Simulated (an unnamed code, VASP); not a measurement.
**AlAs: VASP beside the unnamed code**

Wanted: the spread between two codes on one cell, functional and k mesh. The cell is taken from a series of VASP runs on this material, whose earlier steps may have relaxed, scaled or displaced it; both programs get it as it stands.

Main program and level: unnamed code; plane waves, with VASP 6.6.1 beside it; zone-centre phonons at PBEsol.

## 1. The starting structure

It takes space group F-43m (No. 216, cubic). Conventional cell: a = 5.682 Å, b = 5.682 Å, c = 5.682 Å, α = 90.00°, β = 90.00°, γ = 90.00°. As has 4 Al at 2.46 Å nearest. Nearest to Al lie 4 As at 2.46 Å. Farther neighbours are not listed.

## 2. The unnamed code: zone-centre phonons, PBEsol

The unnamed code runs on its default PAW (the set named soft_2) files.

Second derivatives magnify differences that forces hide, and they need a tight electronic threshold.

File input.yaml:

```yaml
crystal:
  lattice:
    - [0.0, 2.8407911667, 2.8407911667]
    - [2.8407911667, 0.0, 2.8407911667]
    - [2.8407911667, 2.8407911667, 0.0]
  atoms:
    - { symbol: As, position: [0.75, 0.75, 0.75] }
    - { symbol: Al, position: [0.0, 0.0, 0.0] }
hamiltonian:
  xc: pbesol
  pseudopotentials: { kind: paw }
kpoints:
  mp_grid: { grid: [10, 10, 10] }
scf:
  occupations: { method: fixed }
phonons:
  method: dfpt
  qpoints: [[0, 0, 0]]
  dielectric: true
  rigid_motions: translations
```

The run is started by

```
> dft run input.yaml --threads 4 --pin off --max-ram 9216MiB --backend cpu --events-out ev --progress --plain --runs-dir out
```

Numbers of over 12 decimals in the logs are rounded to 6 here.

The log of the run:

```text
Engine: dft, aarch64-unknown-linux-gnu
Pseudopotentials: kind: paw
Pseudopotential: As, paw, valence charge 15, recommended cutoff 420 eV (normal), As.paw
Pseudopotential: Al, paw, valence charge 3, recommended cutoff 420 eV (normal), Al.paw
Functional definition: PBEsol
  exchange = pbesol_x
  correlation = pbesol_c
Crystal: 2 atoms, lattice volume = 45.851 Å³
Basis set: ecut = 420 eV, 893 PW (Γ), exchange–correlation on 54×54×54 points (8 copies of the dense FFT grid, shifted against one another)
Bands: 13, of which v1, the nominal top of the filled ones, is band 9 counted from 1 (8 counted from 0)
Symmetry: 24 space group operations
k-points: 171 of 1000 (irreducible under 4 space group operations, time reversal used)
Non-local potential: As, projectors of the file, l = 0: 2, l = 1: 2, l = 2: 3, l = 3: 1
Non-local potential: Al, projectors of the file, l = 0: 2, l = 1: 2, l = 2: 1
PAW form: soft (Blöchl's): semilocal exchange-correlation on the pseudo side does not see the compensation charge
PAW frozen core: As, regenerated for the run's functional, and the local potential with it (the file was generated under x = pbe(κ = 0.804, μ = 0.219515), c = pbe(β = 0.066725))
PAW frozen core: Al, regenerated for the run's functional, and the local potential with it (the file was generated under x = pbe(κ = 0.804, μ = 0.219515), c = pbe(β = 0.066725))
PAW one-centre angular grid: As, 590 points (default); XC on 64 Gauss nodes
PAW one-centre angular grid: Al, 110 points (default); XC on 64 Gauss nodes
Initial density: superposition of atomic densities (neutral atoms: chi_scale 0, normalization atom), corrected by the library's trained network
Initial wavefunctions: pseudopotential atomic-orbital guess
Functional: x = pbesol(κ = 0.804, μ = 0.123457), c = pbesol(β = 0.046)
SCF iter   1: F=—  HF=-5338.445389 eV  |F-HF|=—  |Δ(HF+E_count)|=         —  Δρ=2.78e-3  dr2=6.33e-3  ethr=1.77e-3  ⟨swp⟩=4.9  Hψ=11523  notcnv=0  defer=317
preconditioner: auto → none  [insulator: Δε(μ)=1.309 eV  Ē_g=9.796 eV  n_scr=14 (ndim 8)  ℏωp=15.5 eV  f_vac=0.006  ε∞_Penn≈3.5]
SCF iter   2: F=—  HF=-5338.443471 eV  |F-HF|=—  |Δ(HF+E_count)|=   1.92e-3  Δρ=1.13e-3  dr2=5.98e-4  ethr=3.52e-5  ⟨swp⟩=2.8  Hψ=4609  notcnv=0  defer=328
SCF iter   3: F=—  HF=-5338.443464 eV  |F-HF|=—  |Δ(HF+E_count)|=   6.45e-6  Δρ=3.60e-4  dr2=5.82e-5  ethr=3.32e-6  ⟨swp⟩=3.0  Hψ=3254  notcnv=0  defer=332
SCF iter   4: F=—  HF=-5338.443473 eV  |F-HF|=—  |Δ(HF+E_count)|=   8.15e-6  Δρ=8.39e-5  dr2=1.79e-6  ethr=3.23e-7  ⟨swp⟩=2.5  Hψ=3353  notcnv=0
SCF iter   5: F=—  HF=-5338.443473 eV  |F-HF|=—  |Δ(HF+E_count)|=   3.61e-7  Δρ=1.09e-5  dr2=3.01e-8  ethr=9.97e-9  ⟨swp⟩=2.0  Hψ=3691  notcnv=0
SCF iter   6: F=—  HF=-5338.443473 eV  |F-HF|=—  |Δ(HF+E_count)|=   9.79e-8  Δρ=3.25e-6  dr2=3.21e-9  ethr=1.67e-10  ⟨swp⟩=2.0  Hψ=3762  notcnv=0
SCF iter   7: F=—  HF=-5338.443473 eV  |F-HF|=—  |Δ(HF+E_count)|=   1.41e-9  Δρ=7.32e-7  dr2=2.43e-10  ethr=1.79e-11  ⟨swp⟩=2.0  Hψ=3762  notcnv=0
SCF iter   8: F=-5338.443473 eV  HF=-5338.443473 eV  |F-HF|=7.09e-11  |Δ(HF+E_count)|=  3.75e-10  Δρ=2.28e-7  dr2=1.67e-11  ethr=1.00e-12  ⟨swp⟩=7.4  Hψ=12598  notcnv=0
SCF 1 converged in 8 iterations: F = -5338.443473 eV  dr2 = 1.67e-11
  greatest PAW one-centre occupation: 0.999 electrons in one spin orbital (limit 2), on the As atom at site 0 (counted from 0), in its partial waves of l = 2
NSCF: frozen V_eff on 2 k-points
DFPT response loops at Γ: preconditioner auto → none (the input reference at scf.mixing.eps_inf says where Resta's filter doesn't serve); β = 0.50; Broyden in place of MSR1
── the response to a field inside a basis, on 10×10×10 k-points: an SCF that follows is theirs, and a resumed run solves both again ──
Bands: 10, of which v1, the nominal top of the filled ones, is band 9 counted from 1 (8 counted from 0)
k-points: 110 of 1000 (irreducible under 6 space group operations, time reversal used)
Initial density: handed on by an earlier stage of this run
Initial wavefunctions: pseudopotential atomic-orbital guess (no wavefunctions were taken with the density)
Eigensolver: Dense (110 Hₖ)
SCF iter   1: F=—  HF=-5338.441833 eV  |F-HF|=—  |Δ(HF+E_count)|=         —  Δρ=6.07e-5  dr2=8.28e-7  ethr=1.00e-1
preconditioner: auto → none  [insulator: Δε(μ)=1.481 eV  Ē_g=7.610 eV  n_scr=14 (ndim 8)  ℏωp=15.5 eV  f_vac=0.001  ε∞_Penn≈5.2]
SCF iter   2: F=—  HF=-5338.441833 eV  |F-HF|=—  |Δ(HF+E_count)|=   2.62e-7  Δρ=3.64e-5  dr2=3.25e-7  ethr=4.60e-9
SCF iter   3: F=-5338.441833 eV  HF=-5338.441833 eV  |F-HF|=1.87e-10  |Δ(HF+E_count)|=   1.63e-7  Δρ=1.24e-5  dr2=4.45e-8  ethr=1.81e-9
SCF 1 converged in 3 iterations: F = -5338.441833 eV  dr2 = 4.45e-8
DFPT response loops at Γ: mixed as the last ones told, above
WARN: field response: ε∞ stands inside a basis, on 10×10×10 points; the force constants stand on the 10×10×10 k-mesh, whose period is 12.27 times the interband length at k = (0.0000, 0.0000, 0.0000), direct gap 1.877 eV, under 14: take them and everything formed from them as unconverged, and compare with a denser kpoints.mp_grid
SCF converged after 8 iterations
Free energy (F): -5338.443473 eV
Harris-Foulkes:  -5338.443473 eV  (|F-HF|=7.09e-11)
Internal energy: -5338.443473 eV  (E = F + TS)
E sigma→0 (E₀):  -5338.443473 eV
Fermi energy:    6.152421 eV
--- Per-component energies (eV) ---
  E_band       = -270.481864
  E_kinetic    = 126.416599
  E_local      = -2124.451117  (includes V_loc(G=0)·N_el)
  E_nonlocal   = -657.663913
  E_hartree    = 1133.396653
  E_xc         = -117.877576
  E_vxc        = -108.201201  (∫ρ·V_xc dr)
  E_paw        = -2248.240680  (= ΣΔE_a)
  E_vpaw       = 226.624710  (= ΣTr[D̂ρ^β])
  E_aug_tail   = 0.000006  (compensation charges beyond the density's cutoff)
  E_ewald      = -1451.009011
  E_core_change = 0.985568  (= ΣΔE_core)
  E_smearing   = -0.000000  (= −TS)
  E_closure    = -0.000000  (closes the sum)
  Σ components = -5338.443473   (vs F -5338.443473, Δ=0.00e0)
--- Band table (eV; the first three rows and the last of 171) ---
  k-point 0: bands = [... 5 lower, -5.6739, 6.1524, 6.1524, 6.1524, 8.0297, 10.4084, 10.4084, 10.4084]
  k-point 1: bands = [... 5 lower, -5.5768, 5.1027, 6.0462, 6.0462, 8.6971, 10.5891, 10.5979, 10.5979]
  k-point 2: bands = [... 5 lower, -5.2986, 3.5196, 5.8067, 5.8067, 8.8049, 10.9408, 10.9408, 11.7129]
  k-point 170: bands = [... 5 lower, -3.7756, 1.1093, 2.8700, 3.7391, 10.1952, 11.0695, 12.2546, 12.8115]
--- Phonons (Γ-DFPT): 2 representative perturbations + reference, on 171 of 1000 k-points (Σ response iterations 6) ---
  k mesh reduced under 4 symmetry operations, with k and −k counted as one. Each operation leaves every solved perturbation unchanged. A smaller set is not considered because the run solves the response to a homogeneous field
  ASR residual: 2.280e-4 → 0.000e0 eV/Å²; symmetrization residual: 2.439e-6 eV/Å²
  ASR residual per site (eV/Å²): 2.28e-4 4.10e-5
  Γ frequencies (cm⁻¹): 0.00 0.00 0.00 351.50 351.50 351.50
  ε∞ (high-frequency dielectric tensor):
        9.538343    -0.000000     0.000000
       -0.000000     9.538343     0.000000
        0.000000     0.000000     9.538343
  ε⁰ (static dielectric tensor: ions relaxed, cell fixed):
       11.579034    -0.000000     0.000000
       -0.000000    11.579034    -0.000000
        0.000000    -0.000000    11.579034
  ε⁰ − ε∞ (ionic part):
        2.040691    -0.000000     0.000000
       -0.000000     2.040691    -0.000000
        0.000000    -0.000000     2.040691
  softest optical mode at Γ: 351.50 cm⁻¹; the repairs (sum rule, projections) moved no ω² at Γ by more than (0.99 cm⁻¹)²
  Born effective charges Z* (e; rows j = field, columns β = displacement):
    site 0:
        -2.15885   -0.00000   -0.00000
         0.00000   -2.15885   -0.00000
        -0.00000   -0.00000   -2.15885
    site 1:
         2.15885    0.00000    0.00000
        -0.00000    2.15885    0.00000
         0.00000    0.00000    2.15885
  Z* charge neutrality: 1.394e-4 e pre-enforcement
  solved inside a basis spanned on kpoints, on 10×10×10 k-points, its susceptibility summed on 14×14×14: ε∞ is read to err by 4.6e-2, Z* by 1.6e-2 e (field_mesh: kpoints solves on kpoints); Z* is corrected for what the basis lacks
  optical modes at Γ without the LO–TO term, one row a degenerate level:
      ω (cm⁻¹)  modes    IR ((D/Å)²/amu)
        351.50      3            16.2608
  optical modes at Γ + LO–TO along q̂ = [1.0000, 0.0000, 0.0000]:
      ω (cm⁻¹)  modes    IR ((D/Å)²/amu)
        351.50      2            10.8405
        387.28      1             5.4203
  optical modes at Γ + LO–TO along q̂ = [0.0000, 1.0000, 0.0000]:
      ω (cm⁻¹)  modes    IR ((D/Å)²/amu)
        351.50      2            10.8405
        387.28      1             5.4203
  optical modes at Γ + LO–TO along q̂ = [0.0000, 0.0000, 1.0000]:
      ω (cm⁻¹)  modes    IR ((D/Å)²/amu)
        351.50      2            10.8405
        387.28      1             5.4203
--- Phonons (arbitrary-q DFPT): 1 explicit q-point ---
  q = [0, 0, 0] (of the zone-centre solve; hermiticity 5.41e-7, symmetrization 4.05e-13): -0.00 -0.00 -0.00 351.50 351.50 351.50
  sum rule: each row above includes the acoustic sum rule's correction from the zone centre's row sums; it moved no ω² by more than (0.91 cm⁻¹)²
```

It took 24 s on 4 threads of Arm Neoverse V1, shared host; peak memory 0.66 GiB.

In the SCF lines HF is the Harris–Foulkes energy and dr2 the Hartree energy of the density residual, in eV; the loop may stop once dr2 is under the threshold and the program's other checks hold. Hψ counts applications of the Hamiltonian.

(Part 1 of 3 ends here.)

[Lines on the potential files, build, host, timing and source positions are cut from VASP's logs without a mark.]

[Logs are printed without paths, hosts, clocks, repeated set-up lines and the standing remarks that a program may print on its own settings, such as how far it seeks lower states.]

[Hosts, paths, dates, database ids (printed as entryN), source tags and the programs' standing remarks are cut or masked in the printed files.]
